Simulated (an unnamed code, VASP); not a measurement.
# Cross-check of Si54N71 (V_N1) between VASP and the unnamed code

Aim: how closely do two programs agree when they are given the same cell, functional and k mesh? Of the first pair: The structure shown is the start of the unnamed-code relaxation below; VASP solves that cell, so the two are compared at the walk's first step.

Calculated with the unnamed code; plane waves, with VASP 6.6.1 beside it; PBEsol.

### 1. Starting point

The cell holds 125 atoms: 54 Si and 71 N. Cell: a = 13.602 Å, b = 13.602 Å, c = 8.993 Å, α = 90.0°, β = 90.0°, γ = 120.0°. It derives from Si3N4 (Si3N4 (P6_3/m)). Nearest the centre at fractional (0.576, 0.453, 0.583): Si32 at 1.76 Å, Si53 at 1.80 Å, Si35 at 1.83 Å, N80 at 2.82 Å, N107 at 2.89 Å, N92 at 2.91 Å, N122 at 2.94 Å, N99 at 2.95 Å. The cell carries charge +3.

### 2. The unnamed code: relaxation, PBEsol

The unnamed code runs on its PAW soft_1 files.

The two programs are compared at the cell with which this relaxation starts, whose forces are those of its first step.

Input file input.yaml:

```yaml
crystal:
  lattice:
    - [11.77978646, 6.80106288, 0.0]
    - [-11.77978646, 6.80106288, 0.0]
    - [0.0, 0.0, 2.99756345]
  atoms:
    - { symbol: Si, position: [0.01950046, 0.80655545, 0.75] }
    - { symbol: Si, position: [0.3528338, 0.47322211, 0.75] }
    - { symbol: Si, position: [0.68616713, 0.13988878, 0.75] }
    - { symbol: Si, position: [0.21294502, 0.01950046, 0.25] }
    - { symbol: Si, position: [0.54627835, 0.68616713, 0.25] }
    - { symbol: Si, position: [0.87961168, 0.3528338, 0.25] }
    - { symbol: Si, position: [0.13988878, 0.45372165, 0.25] }
    - { symbol: Si, position: [0.47322211, 0.12038832, 0.25] }
    - { symbol: Si, position: [0.80655545, 0.78705498, 0.25] }
    - { symbol: Si, position: [0.19344455, 0.21294502, 0.75] }
    - { symbol: Si, position: [0.52677789, 0.87961168, 0.75] }
    - { symbol: Si, position: [0.86011122, 0.54627835, 0.75] }
    - { symbol: Si, position: [0.12038832, 0.6471662, 0.75] }
    - { symbol: Si, position: [0.45372165, 0.31383287, 0.75] }
    - { symbol: Si, position: [0.78705498, 0.98049954, 0.75] }
    - { symbol: Si, position: [0.31383287, 0.86011122, 0.25] }
    - { symbol: Si, position: [0.6471662, 0.52677789, 0.25] }
    - { symbol: Si, position: [0.98049954, 0.19344455, 0.25] }
    - { symbol: "N", position: [0.0, 0.66666667, 0.75] }
    - { symbol: "N", position: [0.33333333, 0.33333333, 0.75] }
    - { symbol: "N", position: [0.66666667, 0.0, 0.75] }
    - { symbol: "N", position: [0.0, 0.33333333, 0.25] }
    - { symbol: "N", position: [0.33333333, 0.0, 0.25] }
    - { symbol: "N", position: [0.66666667, 0.66666667, 0.25] }
    - { symbol: "N", position: [0.21345843, 0.45653274, 0.75] }
    - { symbol: "N", position: [0.54679176, 0.12319941, 0.75] }
    - { symbol: "N", position: [0.8801251, 0.78986608, 0.75] }
    - { symbol: "N", position: [0.09025902, 0.8801251, 0.25] }
    - { symbol: "N", position: [0.42359235, 0.54679176, 0.25] }
    - { symbol: "N", position: [0.75692569, 0.21345843, 0.25] }
    - { symbol: "N", position: [0.12319941, 0.57640765, 0.25] }
    - { symbol: "N", position: [0.45653274, 0.24307431, 0.25] }
    - { symbol: "N", position: [0.78986608, 0.90974098, 0.25] }
    - { symbol: "N", position: [0.21013392, 0.09025902, 0.75] }
    - { symbol: "N", position: [0.54346726, 0.75692569, 0.75] }
    - { symbol: "N", position: [0.87680059, 0.42359235, 0.75] }
    - { symbol: "N", position: [0.1198749, 0.21013392, 0.25] }
    - { symbol: "N", position: [0.45320824, 0.87680059, 0.25] }
    - { symbol: "N", position: [0.78654157, 0.54346726, 0.25] }
    - { symbol: "N", position: [0.24307431, 0.78654157, 0.75] }
    - { symbol: "N", position: [0.57640765, 0.45320824, 0.75] }
    - { symbol: "N", position: [0.90974098, 0.1198749, 0.75] }
  supercell: [1, 1, 3]
  defects: [{ vacancy: 82 }]
total_charge: 3
basis:
  ecutwfc: 420
  xc_grid: 2
hamiltonian:
  xc: pbesol
  pseudopotentials: { kind: paw, paw: { folder: soft_1 }, xc_functional: pbe }
kpoints:
  mp_grid: { grid: [1, 1, 1], shift: [0.25, 0.25, 0.25] }
magnetization:
  spin_polarized: true
  initial_magnetization: 2
  spin_locking: { lock_magnetization: hard }
scf:
  occupations: { method: fixed }
  max_iter: 60
output:
  forces: true
  charged_corrections: { epsilon: [4.29, 4.29, 4.37], static_epsilon: [8.29, 8.29, 8.25] }
relax:
  f_tol: 0.02
  max_steps: 80
  random_displacement: { amplitude: 0.05, seed: 3571 }
checkpoint:
  write: "../qp3_M2.relax.run"
  compress: false
  write_wavefunctions: true
  write_every: 100000
```

Command:

```bash
$ dft run input.yaml --threads 8 --pin off --max-ram 15073MiB --backend cpu --events-out ev --progress --plain --runs-dir out
```

Numbers of over 12 decimals in the logs are rounded to 6 here.

Output:

```text
Engine: dft, aarch64-unknown-linux-gnu
Pseudopotentials: kind: paw
Pseudopotential: Si, paw, valence charge 4, recommended cutoff 420 eV (normal), soft_1/Si.paw
Pseudopotential: N, paw, valence charge 5, recommended cutoff 420 eV (normal), soft_1/N.paw
Functional definition: PBEsol
  exchange = pbesol_x
  correlation = pbesol_c
Crystal: 125 atoms, lattice volume = 1440.900 Å³
Basis set: ecut = 420 eV, 28135 PW (Γ), exchange–correlation on 192×192×128 points (8 copies of the dense FFT grid, shifted against one another)
Bands: 410, of which v1, the nominal top of the filled ones, is band 284 counted from 1 (283 counted from 0)
Symmetry: 1 space group operations
k-points: 1
Non-local potential: Si, projectors of the file, l = 0: 2, l = 1: 2, l = 2: 1
Non-local potential: N, projectors of the file, l = 0: 2, l = 1: 2, l = 2: 1
PAW form: soft (Blöchl's): semilocal exchange-correlation on the pseudo side does not see the compensation charge
PAW frozen core: Si, regenerated for the run's functional, and the local potential with it (the file was generated under x = pbe(κ = 0.804, μ = 0.219515), c = pbe(β = 0.066725))
PAW frozen core: N, regenerated for the run's functional, and the local potential with it (the file was generated under x = pbe(κ = 0.804, μ = 0.219515), c = pbe(β = 0.066725))
PAW one-centre angular grid: Si, 110 points (default); XC on 64 Gauss nodes
PAW one-centre angular grid: N, 110 points (default); XC on 64 Gauss nodes
Initial density: superposition of atomic densities (chi_scale 0.1, normalization cell, long waves kept (reshape's long-wave potential 0.17 eV rms))
Starting moments: Σ|m| = 2 μB on 125 of 125 sites
Initial wavefunctions: pseudopotential atomic-orbital guess
Functional: x = pbesol(κ = 0.804, μ = 0.123457), c = pbesol(β = 0.046)
SCF iter   1: F=—  HF=-60678.899935 eV  |F-HF|=—  |Δ(HF+E_count)|=         —  Δρ=6.78e-2 (↑6.78e-2 ↓6.75e-2)  dr2=2.98e2  dr2_m=9.05e-2  M=2.000 μB ∫|m|=2.016 μB  β_m=0.30  ethr=3.10e-3  ⟨swp⟩=6.0  Hψ=3060  notcnv=0  defer=246
preconditioner: auto → Resta (q_TF=auto, 2.336 Å⁻¹)  ε∞=3.6  [insulator: Δε(μ)=0.098 eV  Ē_g=14.355 eV  n_scr=306 (ndim 8)  ℏωp=23.3 eV  f_vac=0.015  ε∞_Penn≈3.6]
spin=Collinear: Resta preconditioning applied to the charge; magnetization (m = ρ↑ − ρ↓) channel mixes plain (no charge-response kernel on spin).
SCF iter   2: F=—  HF=-60609.626541 eV  |F-HF|=—  |Δ(HF+E_count)|=    6.93e1  Δρ=3.37e-2 (↑3.37e-2 ↓3.29e-2)  dr2=6.70e1  dr2_m=6.26e-2  M=2.000 μB ∫|m|=2.027 μB  β_m=0.42  ethr=3.10e-3  ⟨swp⟩=3.0  Hψ=1418  notcnv=0  defer=248
SCF iter   3: F=—  HF=-60592.317362 eV  |F-HF|=—  |Δ(HF+E_count)|=    1.73e1  Δρ=1.46e-2 (↑1.39e-2 ↓1.46e-2)  dr2=7.12e0  dr2_m=5.30e-2  M=2.000 μB ∫|m|=2.119 μB  β_m=0.61  ethr=3.10e-3  ⟨swp⟩=3.0  Hψ=1154  notcnv=0  defer=248
SCF iter   4: F=—  HF=-60592.103910 eV  |F-HF|=—  |Δ(HF+E_count)|=   2.13e-1  Δρ=1.18e-2 (↑5.50e-3 ↓1.18e-2)  dr2=7.60e0  dr2_m=2.48e-1  M=2.000 μB ∫|m|=2.263 μB  β_m=0.54  ethr=1.25e-3  ⟨swp⟩=3.5  Hψ=1280  notcnv=0  defer=248
SCF iter   5: F=—  HF=-60591.369626 eV  |F-HF|=—  |Δ(HF+E_count)|=   7.34e-1  Δρ=4.40e-3 (↑1.72e-3 ↓4.40e-3)  dr2=8.49e-1  dr2_m=4.16e-2  M=2.000 μB ∫|m|=2.185 μB  β_m=0.49  ethr=1.25e-3  ⟨swp⟩=2.0  Hψ=707  notcnv=0  defer=247
SCF iter   6: F=—  HF=-60591.312310 eV  |F-HF|=—  |Δ(HF+E_count)|=   5.73e-2  Δρ=1.85e-3 (↑1.00e-3 ↓1.85e-3)  dr2=1.69e-1  dr2_m=7.76e-3  M=2.000 μB ∫|m|=2.165 μB  β_m=0.50  ethr=1.50e-4  ⟨swp⟩=2.0  Hψ=1125  notcnv=0  defer=248
SCF iter   7: F=—  HF=-60591.321650 eV  |F-HF|=—  |Δ(HF+E_count)|=   9.34e-3  Δρ=1.21e-3 (↑7.23e-4 ↓1.21e-3)  dr2=8.33e-2  dr2_m=3.05e-3  M=2.000 μB ∫|m|=2.175 μB  β_m=0.49  ethr=2.97e-5  ⟨swp⟩=2.5  Hψ=961  notcnv=0  defer=248
SCF iter   8: F=—  HF=-60591.327867 eV  |F-HF|=—  |Δ(HF+E_count)|=   6.22e-3  Δρ=7.13e-4 (↑3.85e-4 ↓7.13e-4)  dr2=2.50e-2  dr2_m=1.30e-3  M=2.000 μB ∫|m|=2.178 μB  β_m=0.57  ethr=1.47e-5  ⟨swp⟩=3.0  Hψ=1025  notcnv=0  defer=248
SCF iter   9: F=—  HF=-60591.337935 eV  |F-HF|=—  |Δ(HF+E_count)|=   1.01e-2  Δρ=7.03e-4 (↑2.59e-4 ↓7.03e-4)  dr2=2.76e-2  dr2_m=1.01e-3  M=2.000 μB ∫|m|=2.187 μB  β_m=0.45  ethr=4.40e-6  ⟨swp⟩=2.5  Hψ=847  notcnv=0  defer=248
SCF iter  10: F=—  HF=-60591.338655 eV  |F-HF|=—  |Δ(HF+E_count)|=   7.19e-4  Δρ=2.62e-4 (↑1.16e-4 ↓2.62e-4)  dr2=3.22e-3  dr2_m=1.42e-4  M=2.000 μB ∫|m|=2.189 μB  β_m=0.46  ethr=4.40e-6  ⟨swp⟩=2.0  Hψ=805  notcnv=0  defer=247
SCF iter  11: F=—  HF=-60591.340138 eV  |F-HF|=—  |Δ(HF+E_count)|=   1.48e-3  Δρ=1.27e-4 (↑6.35e-5 ↓1.27e-4)  dr2=9.06e-4  dr2_m=4.08e-5  M=2.000 μB ∫|m|=2.191 μB  β_m=0.55  ethr=5.68e-7  ⟨swp⟩=2.0  Hψ=865  notcnv=0  defer=246
SCF iter  12: F=—  HF=-60591.340911 eV  |F-HF|=—  |Δ(HF+E_count)|=   7.73e-4  Δρ=6.98e-5 (↑3.49e-5 ↓6.98e-5)  dr2=2.42e-4  dr2_m=1.26e-5  M=2.000 μB ∫|m|=2.191 μB  β_m=0.59  ethr=1.59e-7  ⟨swp⟩=2.0  Hψ=863  notcnv=0  defer=246
[...]
- { symbol: N, position: [0.00194014, 0.668991, 0.250529] }
    - { symbol: N, position: [0.332385, 0.332564, 0.252016] }
    - { symbol: N, position: [0.666631, -1.402898784585993e-5, 0.250052] }
    - { symbol: N, position: [0.000859011, 0.334285, 0.083028] }
    - { symbol: N, position: [0.334653, 0.00106856, 0.083177] }
    - { symbol: N, position: [0.667449, 0.666049, 0.083158] }
    - { symbol: N, position: [0.211943, 0.457538, 0.250348] }
    - { symbol: N, position: [0.546765, 0.125263, 0.248969] }
    - { symbol: N, position: [0.879746, 0.792520, 0.250249] }
    - { symbol: N, position: [0.089002, 0.879993, 0.083244] }
    - { symbol: N, position: [0.421332, 0.543699, 0.083235] }
    - { symbol: N, position: [0.755421, 0.212196, 0.082979] }
    - { symbol: N, position: [0.124308, 0.579670, 0.083317] }
    - { symbol: N, position: [0.458254, 0.247276, 0.083105] }
    - { symbol: N, position: [0.790585, 0.912502, 0.083335] }
    - { symbol: N, position: [0.210880, 0.088758, 0.249289] }
    - { symbol: N, position: [0.542495, 0.753422, 0.249740] }
    - { symbol: N, position: [0.876855, 0.421808, 0.249248] }
    - { symbol: N, position: [0.120758, 0.208542, 0.083213] }
    - { symbol: N, position: [0.455850, 0.876188, 0.083280] }
    - { symbol: N, position: [0.790090, 0.543916, 0.083005] }
    - { symbol: N, position: [0.246924, 0.788910, 0.249815] }
    - { symbol: N, position: [0.580132, 0.454385, 0.250659] }
    - { symbol: N, position: [0.910393, 0.122744, 0.248772] }
    - { symbol: Si, position: [0.018982, 0.808035, 0.583266] }
    - { symbol: Si, position: [0.349400, 0.471579, 0.583248] }
    - { symbol: Si, position: [0.684500, 0.139488, 0.583033] }
    - { symbol: Si, position: [0.216016, 0.017346, 0.411166] }
    - { symbol: Si, position: [0.543157, 0.683102, 0.416374] }
    - { symbol: Si, position: [0.877567, 0.351066, 0.416518] }
    - { symbol: Si, position: [0.139103, 0.456618, 0.416518] }
    - { symbol: Si, position: [0.473976, 0.118847, 0.414939] }
    - { symbol: Si, position: [0.809581, 0.794104, 0.416877] }
    - { symbol: Si, position: [0.182707, 0.213903, 0.583230] }
    - { symbol: Si, position: [0.528249, 0.877485, 0.583282] }
    - { symbol: Si, position: [0.865054, 0.547626, 0.583020] }
    - { symbol: Si, position: [0.123785, 0.650918, 0.583354] }
    - { symbol: Si, position: [0.384988, 0.244446, 0.583124] }
    - { symbol: Si, position: [0.789318, 0.984720, 0.583350] }
    - { symbol: Si, position: [0.317692, 0.859393, 0.416729] }
    - { symbol: Si, position: [0.661029, 0.539369, 0.401845] }
    - { symbol: Si, position: [0.979232, 0.194710, 0.415322] }
[...]
- { symbol: Si, position: [0.018291, 0.807925, 0.916618] }
    - { symbol: Si, position: [0.349774, 0.471482, 0.916582] }
    - { symbol: Si, position: [0.684637, 0.139542, 0.916584] }
    - { symbol: Si, position: [0.216046, 0.017369, 0.755209] }
    - { symbol: Si, position: [0.543201, 0.683124, 0.750086] }
    - { symbol: Si, position: [0.877479, 0.351087, 0.749477] }
[...]
- { symbol: Si, position: [0.527984, 0.877246, 0.916841] }
    - { symbol: Si, position: [0.864862, 0.545942, 0.918349] }
    - { symbol: Si, position: [0.123876, 0.651287, 0.916642] }
    - { symbol: Si, position: [0.453796, 0.315467, 0.914275] }
    - { symbol: Si, position: [0.788892, 0.984036, 0.917351] }
    - { symbol: Si, position: [0.317717, 0.859409, 0.749911] }
    - { symbol: Si, position: [0.661028, 0.539385, 0.764263] }
    - { symbol: Si, position: [0.979256, 0.194635, 0.751240] }
[...]
- { symbol: N, position: [0.542491, 0.753430, 0.916717] }
    - { symbol: N, position: [0.876817, 0.421848, 0.916641] }
    - { symbol: N, position: [0.115616, 0.205424, 0.751991] }
    - { symbol: N, position: [0.456052, 0.875585, 0.749913] }
    - { symbol: N, position: [0.792034, 0.545708, 0.750254] }
    - { symbol: N, position: [0.246959, 0.788962, 0.916848] }
    - { symbol: N, position: [0.580157, 0.454388, 0.915499] }
    - { symbol: N, position: [0.910413, 0.122717, 0.917791] }
```

The job ended after 7 min (8 threads of Arm Neoverse V2, shared host; peak memory 5.9 GiB).

### 3. VASP: single point, PBEsol, start cell, pair 1

The same cell, functional and mesh now go to VASP, with its own data sets.

Lines of VASP's logs that name or quote its potential files are left out.

Input file INCAR:

```
SYSTEM = Si54N71
PREC = Accurate
ENCUT = 520
EDIFF = 1E-06
NELM = 200
ISMEAR = 0
SIGMA = 0.01
LREAL = Auto
ALGO = Normal
GGA = PS
NELECT = 568
NBANDS = 384
ISPIN = 2
MAGMOM = -0 -0 -0 -0 0 -0 -0 -0 -0 -0 -0 0 0 0 -0 -0 0 -0 0 -0 -0 -0 -0 -0 -0 -0 0 0 -0 0 -0 -0 -0 -0 0.04 -0 -0 -0 -0 -0 0 -0 -0 -0 0 -0 -0 0 0 0 -0 -0 0.04 -0 0.02 0.01 0.05 0.04 0.01 0.01 0.01 0.01 0.01 0.01 0 0.01 0.01 0.01 0.01 0.01 0.01 0.01 0.01 0.01 0.01 0.01 0.01 0.01 0.02 0.01 0.06 0.05 0.02 0.06 0 0 0 0 0 0.01 0.01 0.01 0.01 0 0.01 0.01 0 0.01 0.04 0 0.01 0.03 0.01 0.05 0.05 0.02 0.06 0.01 0.01 0.01 0 0 0.01 0 0.01 0.01 0.01 0.01 0.01 0 0.01 0.03 0.01 0.01 0.01
LORBIT = 11
LWAVE = .FALSE.
LCHARG = .FALSE.
ISIF = 2
ISYM = 0
NUPDOWN = 2
LASPH = .TRUE.
GGA_COMPAT = .FALSE.
NCORE = 4
```

Input file POSCAR:

```
Si54N71
1.0
   11.7797864586      6.8010628829      0.0000000000
  -11.7797864586      6.8010628829      0.0000000000
    0.0000000000      0.0000000000      8.9926903474
Si N
54 71
Direct
    0.0161459562      0.8032218538      0.2476915043
    0.3525214157      0.4739124957      0.2553950944
[... 9 atom lines left out ...]
    0.8605191370      0.5432746765      0.2526626529
[... 1 atom line left out ...]
    0.4578687920      0.3163409294      0.2490144677
[... 2 atom lines left out ...]
    0.6461565929      0.5297663676      0.0822168863
[... 2 atom lines left out ...]
    0.3533405205      0.4750470561      0.5883155981
[... 2 atom lines left out ...]
    0.5458902624      0.6886995575      0.4203610770
    0.8779326795      0.3526899664      0.4216636906
[... 1 atom line left out ...]
    0.4697419686      0.1202512529      0.4146042904
    0.8024283122      0.7858404902      0.4164725855
    0.1901592508      0.2103431481      0.5865409345
[... 1 atom line left out ...]
    0.8608365607      0.5439393051      0.5796848105
[... 1 atom line left out ...]
    0.4578242076      0.3149551492      0.5835756372
[... 2 atom lines left out ...]
    0.6480205523      0.5263944086      0.4113602111
[... 2 atom lines left out ...]
    0.3555263493      0.4738938600      0.9124913327
[... 2 atom lines left out ...]
    0.5432854316      0.6871200424      0.7486518205
[... 2 atom lines left out ...]
    0.4741884546      0.1244363589      0.7504869777
    0.8044276341      0.7829120488      0.7487936023
[... 2 atom lines left out ...]
    0.8572006946      0.5471303879      0.9146177264
[... 1 atom line left out ...]
    0.4542251091      0.3153469549      0.9218468200
[... 2 atom lines left out ...]
    0.6503390852      0.5259280863      0.7497530483
[... 2 atom lines left out ...]
    0.3369955117      0.3333064805      0.2500637644
[... 3 atom lines left out ...]
    0.6673736332      0.6697172240      0.0869958789
[... 7 atom lines left out ...]
    0.4599229772      0.2467539177      0.0848103260
[... 6 atom lines left out ...]
    0.7876936929      0.5413162216      0.0867423396
[... 1 atom line left out ...]
    0.5754037259      0.4550031562      0.2458630193
[... 1 atom line left out ...]
    0.0026220317      0.6684961566      0.5876348229
    0.3366854440      0.3372542150      0.5836549239
[... 3 atom lines left out ...]
    0.6682428992      0.6707583947      0.4179634631
    0.2128791012      0.4526030563      0.5831766465
    0.5462798463      0.1228749724      0.5778148473
    0.8837774079      0.7917649590      0.5805025858
[... 1 atom line left out ...]
    0.4269601513      0.5472344877      0.4194823634
    0.7556290909      0.2162976673      0.4171167754
[... 1 atom line left out ...]
    0.4595857671      0.2420841163      0.4160110996
[... 1 atom line left out ...]
    0.2114316878      0.0920961630      0.5783539518
    0.5398604201      0.7532187869      0.5827839943
    0.8743962668      0.4200884559      0.5863123044
[... 2 atom lines left out ...]
    0.7892247356      0.5444650356      0.4123899364
[... 3 atom lines left out ...]
    0.3369523938      0.3366332029      0.9148342356
[... 3 atom lines left out ...]
    0.6641461477      0.6625630969      0.7487682484
[... 4 atom lines left out ...]
    0.4213321858      0.5439044417      0.7461162056
    0.7568727895      0.2119881244      0.7448873186
[... 1 atom line left out ...]
    0.4538767460      0.2392212419      0.7520546954
[... 6 atom lines left out ...]
    0.7883043860      0.5435712569      0.7549193554
[... 1 atom line left out ...]
    0.5762740228      0.4565529222      0.9146033814
    0.9116520018      0.1229918650      0.9129304672
```

Input file KPOINTS:

```
Points of the shifted mesh
1
Reciprocal
 0.2500000000  0.2500000000  0.2500000000 1
```

The projector-augmented-wave data sets are Si and N (PBE family, release 64).

Command:

```bash
$ mpirun -np 16 vasp_std
```

Output:

```text
[banner, memory and clock lines left out]
running   16 mpi-ranks, on    1 nodes
[...]
|                                                                             |
|               ----> ADVICE to this user running VASP <----                  |
|                                                                             |
|     You enforced a specific xc type in the INCAR file but a different       |
|     [... a line on the potential file left out ...]
|     I HOPE YOU KNOW WHAT YOU ARE DOING!                                     |
|                                                                             |

 LDA part: xc-table for (Slater+PW92), standard interpolation
 POSCAR, INCAR and KPOINTS ok, starting setup
[...]
entering main loop
       N       E                     dE             d eps       ncg     rms          rms(c)
DAV:   1     0.256815803835E+04    0.25682E+04   -0.27293E+05  1552   0.135E+03
DAV:   2    -0.919675417663E+03   -0.34878E+04   -0.33430E+04  1872   0.287E+02
DAV:   3    -0.119509035279E+04   -0.27541E+03   -0.27264E+03  1880   0.816E+01
DAV:   4    -0.120194579025E+04   -0.68554E+01   -0.68234E+01  1968   0.131E+01
DAV:   5    -0.120212437312E+04   -0.17858E+00   -0.17825E+00  1888   0.207E+00BRMIX: very serious problems
 the old and the new charge density differ
 old charge density:   571.00000 new  568.00000
    0.780E+01
DAV:   6    -0.107778232530E+04    0.12434E+03   -0.50533E+02  1808   0.293E+01    0.355E+01
DAV:   7    -0.107736189559E+04    0.42043E+00   -0.22122E+01  1832   0.677E+00    0.172E+01
DAV:   8    -0.107655662996E+04    0.80527E+00   -0.13757E+00  1864   0.232E+00    0.695E+00
DAV:   9    -0.107646194293E+04    0.94687E-01   -0.58305E-01  1872   0.148E+00    0.227E+00
[...]
DAV:  20    -0.107647397744E+04   -0.47050E-05   -0.43814E-06  1448   0.337E-03    0.516E-03
DAV:  21    -0.107647397889E+04   -0.14528E-05   -0.17289E-06  1360   0.233E-03    0.374E-03
DAV:  22    -0.107647397958E+04   -0.68796E-06   -0.10787E-06  1152   0.170E-03
   1 F= -.10764740E+04 E0= -.10764740E+04  d E =-.184204E-07  mag=     2.0000
```

From OUTCAR (step 3):

```text
  Total     -182.9270700   -188.2576385   -192.2587407     -8.4842630     -1.0297784     -0.2791966
  in kB     -203.4017652   -209.3289746   -213.7779129     -9.4338912     -1.1450397     -0.3104466
  external PRESSURE =    -208.8362176 kB  Pullay stress =       0.0000000 kB

 magnetization (x)
# of ion       s       p       d       tot
------------------------------------------
    1       -0.001  -0.001   0.000  -0.002
    2       -0.001  -0.001   0.000  -0.002
    3       -0.000  -0.001   0.000  -0.001
    4       -0.001  -0.002   0.000  -0.003
    5       -0.000  -0.000   0.000  -0.001
    6       -0.001  -0.001   0.000  -0.002
    7       -0.001  -0.002   0.000  -0.002
    8       -0.001  -0.001   0.000  -0.002
    9       -0.000  -0.000   0.000  -0.001
   10       -0.001  -0.002   0.000  -0.003
   11       -0.000  -0.001   0.000  -0.001
   12       -0.000  -0.001   0.000  -0.001
   13       -0.001  -0.001   0.000  -0.002
[...]
--------------------------------------------------
tot          0.014   1.399   0.000   1.414

[... 3 further parts left out ...]
[key lines of the parts left out:]
E-fermi :   5.4328
```

The cell is charged against a uniform background.

The run ends at a pressure of -20.88 GPa, with forces up to 3.4 eV/Å.

(Continued in part 2 of 2.)

[Lines on the potential files, build, host, timing and source positions are cut from VASP's logs without a mark.]

[Logs are printed without paths, hosts, clocks, repeated set-up lines and the standing remarks that a program may print on its own settings, such as how far it seeks lower states.]

[Hosts, paths, dates, database ids (printed as entryN), source tags and the programs' standing remarks are cut or masked in the printed files.]

[VASP runs that did not converge can be left out without a line of their own.]
